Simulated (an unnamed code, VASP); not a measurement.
# Cross-check of AlCr2 between VASP and the unnamed code

Wanted: the spread between two codes on one cell, functional and k mesh. The cell comes out of the VASP series on this material, whose earlier steps may have relaxed, scaled or displaced it; both programs get it as it stands.

Method: plane waves, with VASP 6.6.1 beside it; relaxation of cell and atoms at PBEsol with D3(BJ), in the unnamed code.

**1. The starting structure**

The structure is tetragonal, space group I4/mmm (No. 139). Conventional cell: a = 2.895 Å, b = 2.895 Å, c = 8.473 Å, α = 90.00°, β = 90.00°, γ = 90.00°. Nearest to Cr lie 4 Cr at 2.33 Å and 5 Al at 2.57 to 2.68 Å. Nearest to Al lie 10 Cr at 2.57 to 2.68 Å. Farther neighbours are not listed.

As a file:

```cif
data_structure
_symmetry_space_group_name_H-M 'P 1'
_symmetry_Int_Tables_number 1
_cell_length_a 4.7052
_cell_length_b 4.7052
_cell_length_c 4.7052
_cell_angle_alpha 144.160
_cell_angle_beta 144.160
_cell_angle_gamma 51.588
_cell_volume 35.52
loop_
_atom_site_label
_atom_site_type_symbol
_atom_site_fract_x
_atom_site_fract_y
_atom_site_fract_z
_atom_site_occupancy
Cr1 Cr 0.68413 0.68413 0.00000 1
Cr2 Cr 0.31587 0.31587 0.00000 1
Al3 Al 0.00000 0.00000 0.00000 1
```

**2. The unnamed code: relaxation of cell and atoms, PBEsol with D3(BJ)**

The unnamed code runs on its default PAW (the set named soft_2) files.

The relaxed volume is the usual yardstick between codes: its relative difference is about their pressure difference at one cell divided by the bulk modulus.

Input file input.yaml:

```yaml
crystal:
  lattice:
    - [-1.4477325712, 1.4477325712, 4.2363813119]
    - [1.4477325712, -1.4477325712, 4.2363813119]
    - [1.4477325712, 1.4477325712, -4.2363813119]
  atoms:
    - { symbol: Cr, position: [0.6841339528, 0.6841339528, 0.0], spin: 3.0 }
    - { symbol: Cr, position: [0.3158660472, 0.3158660472, 0.0], spin: -3.0 }
    - { symbol: Al, position: [0.0, 0.0, 0.0] }
hamiltonian:
  xc: pbesol
  pseudopotentials: { kind: paw }
  dispersion: d3bj
magnetization:
  spin_polarized: true
kpoints:
  mp_grid: { grid: [16, 16, 16] }
scf:
  occupations: { method: methfessel_paxton, width: 0.15 }
relax:
  f_tol: 0.01
  max_steps: 60
  cell: { stress_tol: 0.05 }
output:
  forces: true
  stress: true
```

Started as:

```console
> dft run input.yaml --threads 4 --pin off --max-ram 9216MiB --backend cpu --events-out ev --progress --plain --runs-dir out
```

Numbers of over 12 decimals in the logs are rounded to 6 here.

What it wrote:

```text
basis.fft_grid_basis auto: the FFT boxes are laid along the combinations [[1, 0, 1], [0, 1, 1], [0, 0, 1]] of the cell's own vectors, 2.895, 2.895 and 4.705 Å long. The dense box has 20×20×32 points. Along the cell's own vectors, as sized, it would have 32×32×32, 2.56 times as many. Of the 8 symmetry operations that the crystal satisfies within crystal.symmetry.tolerance (time reversal apart; of a slab, those that ke [...]
Engine: dft, aarch64-unknown-linux-gnu
Pseudopotentials: kind: paw
Pseudopotential: Cr, paw, valence charge 14, recommended cutoff 420 eV (normal), Cr.paw
Pseudopotential: Al, paw, valence charge 3, recommended cutoff 420 eV (normal), Al.paw
Functional definition: PBEsol
  exchange = pbesol_x
  correlation = pbesol_c
Crystal: 3 atoms, lattice volume = 35.517 Å³
Basis set: ecut = 420 eV, 691 PW (Γ), FFT grids on a1+a3, a2+a3, a3, exchange–correlation on 40×40×64 points (8 copies of the dense FFT grid, shifted against one another)
Bands: 23, of which v1, the nominal top of the filled ones, is band 16 counted from 1 (15 counted from 0)
Symmetry: 8 space group operations
Space group: I4mm (ITA 107), of the structure as read, at distance tolerance 3.3e-5 Å
Magnetic group: BNS 139.533 (UNI 1193), of the structure as read, at distance tolerance 3.3e-5 Å
k-points: 349 of 4096 (time reversal used)
Non-local potential: Cr, projectors of the file, l = 0: 3, l = 1: 2, l = 2: 3, l = 3: 1
Non-local potential: Al, projectors of the file, l = 0: 2, l = 1: 2, l = 2: 1
PAW form: soft (Blöchl's): semilocal exchange-correlation on the pseudo side does not see the compensation charge
PAW frozen core: Cr, regenerated for the run's functional, and the local potential with it (the file was generated under x = pbe(κ = 0.804, μ = 0.219515), c = pbe(β = 0.066725))
PAW frozen core: Al, regenerated for the run's functional, and the local potential with it (the file was generated under x = pbe(κ = 0.804, μ = 0.219515), c = pbe(β = 0.066725))
PAW one-centre angular grid: Cr, 590 points (default); XC on 64 Gauss nodes
PAW one-centre angular grid: Al, 110 points (default); XC on 64 Gauss nodes
Initial density: superposition of atomic densities (chi_scale 0.1, normalization cell)
Starting moments: Σ|m| = 6 μB on 2 of 3 sites
Starting magnetic order: antiferromagnet; an inversion exchanges its spin sublattices: spin-degenerate at every k-point
Initial wavefunctions: pseudopotential atomic-orbital guess
Functional: x = pbesol(κ = 0.804, μ = 0.123457), c = pbesol(β = 0.046)
SCF iter   1: F=—  HF=-7227.824141 eV  |F-HF|=—  |Δ(HF+E_count)|=         —  Δρ=1.12e-1 (↑1.12e-1 ↓1.12e-1)  dr2=1.10e1  dr2_m=1.29e0  M=-0.000 μB ∫|m|=3.698 μB  β_m=0.30  ethr=3.10e-3  ⟨swp⟩=4.2  Hψ=59747  notcnv=0
Mixer restart at iter 1: flushing history
preconditioner: auto → Kerker (q_TF=auto, 2.667 Å⁻¹)  [metal: Δε(μ)=0.004 eV  Ē_g=7.400 eV  σ=0.150 eV  W_gap=0.01  n_scr=10 (ndim 8)  ℏωp=24.1 eV  f_vac=0.000  D(μ)=1.81/eV (n_scr^D=12)]
spin=Collinear: Kerker preconditioning applied to the charge; magnetization (m = ρ↑ − ρ↓) channel mixes plain (no charge-response kernel on spin).
SCF iter   2: F=—  HF=-7224.730338 eV  |F-HF|=—  |Δ(HF+E_count)|=    3.09e0  Δρ=5.95e-2 (↑5.95e-2 ↓5.95e-2)  dr2=2.82e0  dr2_m=4.61e-1  M=0.000 μB ∫|m|=3.748 μB  β_m=0.44  ethr=3.10e-3  ⟨swp⟩=2.0  Hψ=34980  notcnv=0  defer=1336
SCF iter   3: F=—  HF=-7223.989492 eV  |F-HF|=—  |Δ(HF+E_count)|=   7.41e-1  Δρ=2.33e-2 (↑2.33e-2 ↓2.33e-2)  dr2=1.63e-1  dr2_m=1.22e-1  M=0.000 μB ∫|m|=3.512 μB  β_m=0.72  ethr=3.10e-3  ⟨swp⟩=3.0  Hψ=31616  notcnv=0  defer=1356
SCF iter   4: F=—  HF=-7224.784280 eV  |F-HF|=—  |Δ(HF+E_count)|=         —  Δρ=6.36e-2 (↑6.36e-2 ↓6.36e-2)  dr2=4.07e-2  dr2_m=1.31e0  M=-0.000 μB ∫|m|=1.582 μB  β_m=0.72  ethr=5.27e-4  ⟨swp⟩=2.1  Hψ=33158  notcnv=0  defer=1378
Mixer restart at iter 4: flushing history
SCF iter   5: F=—  HF=-7224.639017 eV  |F-HF|=—  |Δ(HF+E_count)|=   1.45e-1  Δρ=3.30e-2 (↑3.30e-2 ↓3.30e-2)  dr2=3.08e-2  dr2_m=3.52e-1  M=-0.000 μB ∫|m|=1.170 μB  β_m=0.86  ethr=1.31e-4  ⟨swp⟩=2.1  Hψ=29153  notcnv=0  defer=1378
SCF iter   6: F=—  HF=-7224.646264 eV  |F-HF|=—  |Δ(HF+E_count)|=   7.25e-3  Δρ=1.67e-2 (↑1.67e-2 ↓1.67e-2)  dr2=8.89e-2  dr2_m=6.28e-2  M=0.000 μB ∫|m|=0.418 μB  β_m=0.69  ethr=9.92e-5  ⟨swp⟩=2.0  Hψ=32364  notcnv=0  defer=1370
SCF iter   7: F=—  HF=-7224.611665 eV  |F-HF|=—  |Δ(HF+E_count)|=   3.46e-2  Δρ=5.99e-3 (↑5.99e-3 ↓5.99e-3)  dr2=8.28e-4  dr2_m=1.15e-2  M=0.000 μB ∫|m|=0.270 μB  β_m=0.84  ethr=9.92e-5  ⟨swp⟩=2.0  Hψ=33126  notcnv=0  defer=1326
SCF iter   8: F=—  HF=-7224.612067 eV  |F-HF|=—  |Δ(HF+E_count)|=   4.02e-4  Δρ=7.13e-4 (↑7.13e-4 ↓7.13e-4)  dr2=8.90e-4  dr2_m=7.23e-5  M=0.000 μB ∫|m|=0.030 μB  β_m=0.92  ethr=2.67e-6  ⟨swp⟩=2.1  Hψ=25702  notcnv=0  defer=1326
SCF iter   9: F=—  HF=-7224.611872 eV  |F-HF|=—  |Δ(HF+E_count)|=   1.95e-4  Δρ=1.88e-4 (↑1.88e-4 ↓1.88e-4)  dr2=3.63e-5  dr2_m=4.14e-7  M=0.000 μB ∫|m|=0.003 μB  β_m=0.96  ethr=2.67e-6  ⟨swp⟩=2.0  Hψ=20688  notcnv=0  defer=1326
[...]
SCF iter  14: F=—  HF=-7224.596845 eV  |F-HF|=—  |Δ(HF+E_count)|=   4.70e-7  S|Δr|=    0.00e0  Δρ=1.41e-4 (↑8.29e-5 ↓1.41e-4)  dr2=2.32e-5  dr2_m=2.79e-7  M=-0.000 μB ∫|m|=0.005 μB  β_m=0.19  ethr=4.54e-9  ⟨swp⟩=2.2  Hψ=23164  notcnv=0  defer=1326
SCF iter  15: F=—  HF=-7224.596845 eV  |F-HF|=—  |Δ(HF+E_count)|=   7.99e-7  S|Δr|=    0.00e0  Δρ=4.14e-5 (↑7.11e-6 ↓4.14e-5)  dr2=6.13e-7  dr2_m=1.77e-7  M=-0.000 μB ∫|m|=0.004 μB  β_m=0.29  ethr=4.54e-9  ⟨swp⟩=1.9  Hψ=17650  notcnv=0  defer=1326
SCF iter  16: F=—  HF=-7224.596845 eV  |F-HF|=—  |Δ(HF+E_count)|=   2.16e-7  S|Δr|=    0.00e0  Δρ=1.42e-5 (↑1.07e-5 ↓1.42e-5)  dr2=2.53e-8  dr2_m=4.72e-8  M=-0.000 μB ∫|m|=0.002 μB  β_m=0.57  ethr=3.23e-10  ⟨swp⟩=2.4  Hψ=48266  notcnv=0
SCF iter  17: F=—  HF=-7224.596845 eV  |F-HF|=—  |Δ(HF+E_count)|=   8.19e-8  S|Δr|=    0.00e0  Δρ=2.88e-6 (↑2.88e-6 ↓2.74e-6)  dr2=8.93e-9  dr2_m=3.88e-10  M=-0.000 μB ∫|m|=0.000 μB  β_m=0.76  ethr=8.17e-11  ⟨swp⟩=3.7  Hψ=40120  notcnv=0
SCF iter  18: F=-7224.596845 eV  HF=-7224.596845 eV  |F-HF|=7.49e-10  |Δ(HF+E_count)|=   1.51e-9  S|Δr|=    0.00e0  Δρ=1.14e-6 (↑1.11e-6 ↓1.14e-6)  dr2=1.20e-9  dr2_m=5.02e-12  M=-0.000 μB ∫|m|=0.000 μB  ethr=2.88e-11  ⟨swp⟩=3.0  Hψ=34451  notcnv=0
WARN: the starting moments were not kept: the SCF closed with an absolute magnetisation of 2.1e-5 μB, where they sum to 6 μB in size (2 sites). That is at most 0.1 of that sum. Measured as dr2_m measures the in/out step, that magnetisation stands 2.2e-10 eV from none, at or under the dr2_threshold of 1.0e-7 eV: it is no larger than a step whose dr2_m would equal this threshold. The system may hold no moment; this SCF [...]
SCF 1 converged in 18 iterations: F = -7224.596845 eV  dr2 = 1.20e-9
  greatest PAW one-centre occupation: 1.000 electrons in one spin orbital (limit 2), on the Cr atom at site 0 (counted from 0), in its partial waves of l = 0
relax step   1: F+E_penalty+E_count = -7224.59684486 eV  Δ(F+E_penalty+E_count) = +0.000e0 eV  max|allowed force component| = 3.663e-3 eV/Å  Δτ_max = 0.0000 Å  P = +0.393 GPa  Ω = 35.517 Å³  (18 SCF iters, dr2 threshold 1.00e-7 eV, accepted)
[...]
relax step   2: F+E_penalty+E_count = -7224.59689408 eV  Δ(F+E_penalty+E_count) = -4.922e-5 eV  max|allowed force component| = 8.227e-3 eV/Å  Δτ_max = 0.0003 Å  P = +0.087 GPa  Ω = 35.568 Å³  energy of the carried Pulay correction = -2.568e-5 eV  (8 SCF iters, dr2 threshold 3.00e-7 eV, accepted)
[...]
relax step   3: F+E_penalty+E_count = -7224.59689264 eV  Δ(F+E_penalty+E_count) = +1.441e-6 eV  max|allowed force component| = 5.422e-4 eV/Å  Δτ_max = 0.0002 Å  P = -0.003 GPa  Ω = 35.581 Å³  energy of the carried Pulay correction = -3.208e-5 eV  (9 SCF iters, dr2 threshold 2.03e-8 eV, accepted)
[...]
relax step   4: F+E_penalty+E_count = -7224.59692276 eV  Δ(F+E_penalty+E_count) = -3.013e-5 eV  max|allowed force component| = 5.511e-4 eV/Å  Δτ_max = 0.0000 Å  P = -0.002 GPa  Ω = 35.581 Å³  stress off target by 1.31e-2 GPa  SCF on the basis re-selected at this cell (its energy is not comparable with the rows above)  (5 SCF iters)
basis re-selected at this cell: Δ(F+E_penalty+E_count) = -3.013e-5 eV, ΔP = +0.002 GPa vs the last step (what re-selecting the basis moved, of the pressure what is left beyond the Pulay correction that the steps carried, after the strain that the cell walked since its last selection, with what the two solves' SCF thresholds leave and, on support functions, any second-order correction that the steps lacked; it is no m [...]
SCF converged after 5 iterations
Stability not checked: this state was not tested for a lower state beside it, because cold or Methfessel-Paxton smearing, or corrected tetrahedra, fill the levels in a way that the test cannot read (fill_not_monotonic; see scf.lower_state_search)
Magnetization: 0.0000 μB (15.5000 up, 15.5000 down)
Absolute magnetization: 0.0000 μB (∫|ρ↑−ρ↓|, with the PAW one-centre terms)
Spin contamination: 0.0000 ħ² per cell (⟨S²⟩ above its minimum at these occupations)
Per-site moments (μB) at R_I (Å): [(-8.978170290993268e-6, 0.962460), (8.988977914716943e-6, 0.962460), (3.445952598588179e-11, 1.062459)]
Free energy (F): -7224.596923 eV
Harris-Foulkes:  -7224.596923 eV  (|F-HF|=1.82e-12)
Internal energy: -7224.594124 eV  (E = F + TS)
E sigma→0 (E₀):  -7224.596223 eV
Entropy (-TS):   -0.002799 eV (-0.933 meV/atom)
Fermi energy:    16.023698 eV
--- Per-component energies (eV) ---
  E_band       = -338.389634
  E_kinetic    = 718.069951
  E_local      = -3350.370796  (includes V_loc(G=0)·N_el)
  E_nonlocal   = 173.661826
  E_hartree    = 1497.611008
  E_xc         = -320.109594
  E_vxc        = -388.878811  (∫ρ·V_xc dr)
  E_paw        = -2791.945002  (= ΣΔE_a)
  E_vpaw       = -486.094596  (= ΣTr[D̂ρ^β])
  E_aug_tail   = 0.000662  (compensation charges beyond the density's cutoff)
  E_ewald      = -3150.519523
  E_disp       = -1.331794  (pairwise vdW)
  E_core_change = 0.339138  (= ΣΔE_core)
  E_smearing   = -0.002799  (= −TS)
  E_closure    = 0.000000  (closes the sum)
  Σ components = -7224.596923   (vs F -7224.596923, Δ=0.00e0)
--- Forces (eV/Å), atoms counted from 1 ---
  atom   1  Cr     0.00000000     0.00000000     0.00053739
  atom   2  Cr    -0.00000000     0.00000000    -0.00055117
  atom   3  Al    -0.00000000     0.00000000     0.00001369
  max |Σ_I F_I| component: 8.88e-8 eV/Å
--- Stress (GPa, compression-positive) ---
        0.004024       0.000000       0.000000
        0.000000       0.004024       0.000000
        0.000000       0.000000      -0.013148
  P = ⅓ Tr σ = -0.0017 GPa (-0.017 kbar)
--- Relaxed structure (3 steps of the walk, 3 accepted, 1 SCFs on fresh bases) ---
  F+E_penalty+E_count = -7224.59692276 eV   max|allowed force component| = 5.511e-4 eV/Å   (the final SCF, on the basis selected at the relaxed cell)
  cell:  # Å, volume = 35.5807 Å³
    - [-1.448733, 1.448733, 4.238164]
    - [1.448733, -1.448733, 4.238164]
    - [1.448733, 1.448733, -4.238164]
  atoms:
    - { symbol: Cr, position: [0.684146, 0.684146, 2.856880035281379e-19] }
    - { symbol: Cr, position: [0.315854, 0.315854, 1.216440433602669e-19] }
    - { symbol: Al, position: [-8.028057539803714e-8, -8.028057539803718e-8, 0] }
```

It took 81 s on 4 threads of Arm Neoverse V1, shared host; peak memory 0.87 GiB.

(Continued in part 2 of 2.)

[Lines on the potential files, build, host, timing and source positions are cut from VASP's logs without a mark.]

[Logs are printed without paths, hosts, clocks, repeated set-up lines and the standing remarks that a program may print on its own settings, such as how far it seeks lower states.]

[Hosts, paths, dates, database ids (printed as entryN), source tags and the programs' standing remarks are cut or masked in the printed files.]
